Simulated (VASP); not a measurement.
# YbGe2Pd2 (I4/mmm) in VASP: further runs, part 2 of 2

VASP 6.6.1. The steps go on from the part before.

## (3) Single point, r2SCAN

File POSCAR:

```
YbGe2Pd2
1.0
    0.0000000000      4.2634580000      0.0000000000
    4.2634580000      0.0000000000      0.0000000000
    2.1317290000      2.1317290000     -4.9764060000
Yb Ge Pd
1 2 2
Direct
    0.0000000000      0.0000000000      0.0000000000
    0.3750000000      0.3750000000      0.2500000000
    0.6250000000      0.6250000000      0.7500000000
    0.7500000000      0.2500000000      0.5000000000
    0.2500000000      0.7500000000      0.5000000000
```

File INCAR.step1:

```
PREC = Accurate ; ENCUT = 520
ISMEAR = -5 ; SIGMA = 0.1
LREAL = F ; LASPH = T
NELM = 60 ; NBANDS = 44
GGA = PE ; ALGO = Normal
EDIFF = 1E-4 ; LWAVE = T
LCHARG = F
```

File INCAR.step2:

```
PREC = Accurate ; ENCUT = 520
EDIFF = 1E-6 ; ISMEAR = -5
SIGMA = 0.1 ; LREAL = F
LASPH = T ; NELM = 60
ALGO = Normal ; ISIF = 2
LWAVE = F ; LCHARG = F
METAGGA = R2SCAN ; LMIXTAU = T
NBANDS = 44 ; ISTART = 1
```

File KPOINTS:

```
Automatic mesh
0
Gamma
  5 5 5
```

Potentials or basis: VASP PAW PBE potentials, release 64 (Yb, Ge_d, Pd).

Launch:

```console
$ cat potpaw_PBE.64/Yb/POTCAR potpaw_PBE.64/Ge_d/POTCAR potpaw_PBE.64/Pd/POTCAR > POTCAR
$ cp INCAR.step1 INCAR
$ mpirun -np 1 vasp_std > vasp.out
$ cp INCAR.step2 INCAR
$ mpirun -np 1 vasp_std > vasp.out
```

It took 7 min on 1 thread of AMD EPYC 9R45 (Zen 5), shared host; peak memory 0.25 GiB.

Results (log left out):

```
Free energy            : -113.0304 eV
Pressure               : 3.0 GPa
Largest force          : 0.645 eV/Å
Band gap on the k mesh : zero (bands 36 and 37 overlap by 1.57 eV)
```

Forces on the atoms (eV/Å):
```
Yb   0.000  0.000  0.000
Ge   0.000  0.000  0.645
Ge   0.000  0.000 -0.645
Pd   0.000  0.000  0.000
Pd   0.000  0.000  0.000
```

Stress tensor (GPa, compression positive):
```
3.20 0.00 0.00
0.00 3.20 0.00
0.00 0.00 2.73
```

Levels at points of the mesh, in eV from the Fermi level:
```tsv
k point	band 32	band 33	band 34	band 35	band 36	band 37	band 38	band 39	band 40	band 41
(0.00, 0.00, 0.00)	-0.44	-0.39	-0.39	-0.38	-0.35	0.74	1.92	1.92	3.09	4.25
```

Caveat: the cell stands under pressure; the PAW data sets were made with another functional, which shifts forces and pressure a little; spin-orbit coupling is left out, which moves the levels of the heavy elements; tetrahedron occupations give inexact forces and stress in metals.

## (4) Single point, r2SCAN+D4

POSCAR is that of step 3.

File INCAR.step1:

```
SYSTEM = YbGe2Pd2
PREC = Accurate
ENCUT = 520
ISMEAR = -5
SIGMA = 0.1
LREAL = .False.
LASPH = .True.
NELM = 80
NBANDS = 44
GGA = PE
ALGO = Normal
EDIFF = 1E-4
LWAVE = .True.
LCHARG = .False.
```

File INCAR.step2:

```
SYSTEM = YbGe2Pd2
PREC = Accurate
ENCUT = 520
EDIFF = 1E-6
ISMEAR = -5
SIGMA = 0.1
LREAL = .False.
LASPH = .True.
NELM = 80
ALGO = Normal
ISIF = 2
LWAVE = .False.
LCHARG = .False.
METAGGA = R2SCAN
LMIXTAU = .True.
IVDW = 13
VDW_S6 = 1.0
VDW_S8 = 0.6018749
VDW_A1 = 0.51559235
VDW_A2 = 5.77342911
NBANDS = 44
ISTART = 1
```

File KPOINTS:

```
Automatic mesh
0
Gamma
  5 5 5
  0 0 0
```

Launch:

```console
$ cat potpaw_PBE.64/Yb/POTCAR potpaw_PBE.64/Ge_d/POTCAR potpaw_PBE.64/Pd/POTCAR > POTCAR
$ cp INCAR.step1 INCAR
$ mpirun -np 1 vasp_std > vasp.out
$ cp INCAR.step2 INCAR
$ mpirun -np 1 vasp_std > vasp.out
```

It took 6.9 min on 1 thread of AMD EPYC 9R45 (Zen 5), shared host; peak memory 0.25 GiB.

The run converged. Its results:

```
Free energy                : -113.6947 eV
Pressure                   : 2.0 GPa
Largest force              : 0.648 eV/Å
Band gap on the k mesh     : zero (bands 36 and 37 overlap by 1.57 eV)
Dispersion energy per atom : -0.133 eV
```

Forces on the atoms (eV/Å):
```
Yb   0.000  0.000  0.000
Ge   0.000  0.000  0.648
Ge   0.000  0.000 -0.648
Pd   0.000  0.000  0.000
Pd   0.000  0.000  0.000
```

Stress tensor (GPa, compression positive):
```
2.13 0.00 0.00
0.00 2.13 0.00
0.00 0.00 1.65
```

Levels at points of the mesh, in eV from the Fermi level:
```csv
k point,band 33,band 34,band 35,band 36,band 37,band 38,band 39,band 40
"(0.00, 0.00, 0.00)",-0.39,-0.39,-0.38,-0.35,0.74,1.92,1.92,3.09
```

Caveat: the PAW data sets were made with another functional, which shifts forces and pressure a little; spin-orbit coupling is left out, which moves the levels of the heavy elements; tetrahedron occupations give inexact forces and stress in metals.

## (5) Single point, r2SCAN

POSCAR is that of step 4.

File INCAR.step1:

```
SYSTEM = YbGe2Pd2
PREC     = Accurate       ! precision mode
ENCUT    = 520            ! plane-wave cutoff, eV
ISMEAR   = -5             ! smearing method
SIGMA    = 0.1            ! smearing width, eV
LREAL    = .FALSE.        ! projectors in reciprocal space
LASPH    = .TRUE.         ! aspherical terms in the spheres
NELM     = 60             ! most SCF steps
ISYM     = 0            
NBANDS   = 44             ! bands
GGA      = PE             ! functional
ALGO     = Normal         ! electronic algorithm
EDIFF    = 1E-4           ! SCF threshold, eV
LWAVE    = .TRUE.         ! write WAVECAR
LCHARG   = .FALSE.        ! write CHGCAR
```

File INCAR.step2:

```
SYSTEM = YbGe2Pd2
PREC     = Accurate       ! precision mode
ENCUT    = 520            ! plane-wave cutoff, eV
EDIFF    = 1E-7           ! SCF threshold, eV
ISMEAR   = -5             ! smearing method
SIGMA    = 0.1            ! smearing width, eV
LREAL    = .FALSE.        ! projectors in reciprocal space
LASPH    = .TRUE.         ! aspherical terms in the spheres
NELM     = 60             ! most SCF steps
ALGO     = Normal         ! electronic algorithm
ISIF     = 2              ! what is computed and relaxed
LWAVE    = .FALSE.        ! write WAVECAR
LCHARG   = .TRUE.         ! write CHGCAR
METAGGA  = R2SCAN         ! meta-GGA
LMIXTAU  = .TRUE.       
LELF     = .TRUE.         ! ELF
LVHAR    = .TRUE.       
ISYM     = 0            
NBANDS   = 44             ! bands
ISTART   = 1
```

File KPOINTS:

```
Automatic mesh
0
G
  5 5 5
  0 0 0
```

Launch:

```console
$ cat potpaw_PBE.64/Yb/POTCAR potpaw_PBE.64/Ge_d/POTCAR potpaw_PBE.64/Pd/POTCAR > POTCAR
$ cp INCAR.step1 INCAR
$ mpirun -np 1 vasp_std > vasp.out
$ cp INCAR.step2 INCAR
$ mpirun -np 1 vasp_std > vasp.out
```

It took 21 min on 1 thread of AMD EPYC 9R45 (Zen 5), shared host; peak memory 0.38 GiB.

Results (log left out):

```yaml
Free_energy: -113.0304 eV
Pressure: 2.7 GPa
Largest_force: 0.645 eV/Å
Band_gap_on_the_k_mesh: zero (bands 36 and 37 overlap by 1.57 eV)
```

Forces on the atoms (eV/Å):
```
Yb   0.000  0.000  0.000
Ge  -0.011  0.000  0.644
Ge   0.011  0.000 -0.644
Pd  -0.015 -0.007 -0.001
Pd   0.015  0.007  0.001
```

Stress tensor (GPa, compression positive):
```
 2.84  0.06 -0.03
 0.06  2.88  0.04
-0.03  0.04  2.41
```

Levels at points of the mesh, in eV from the Fermi level:
| k point | band 33 | band 34 | band 35 | band 36 | band 37 | band 38 | band 39 | band 40 |
| --- | --- | --- | --- | --- | --- | --- | --- | --- |
| (0.00, 0.00, 0.00) | -0.39 | -0.39 | -0.38 | -0.35 | 0.74 | 1.92 | 1.92 | 3.09 |

Caveat: the PAW data sets were made with another functional, which shifts forces and pressure a little; spin-orbit coupling is left out, which moves the levels of the heavy elements; tetrahedron occupations give inexact forces and stress in metals. Spin polarisation is off, so any magnetic state and its effect on volume and gap are missing.
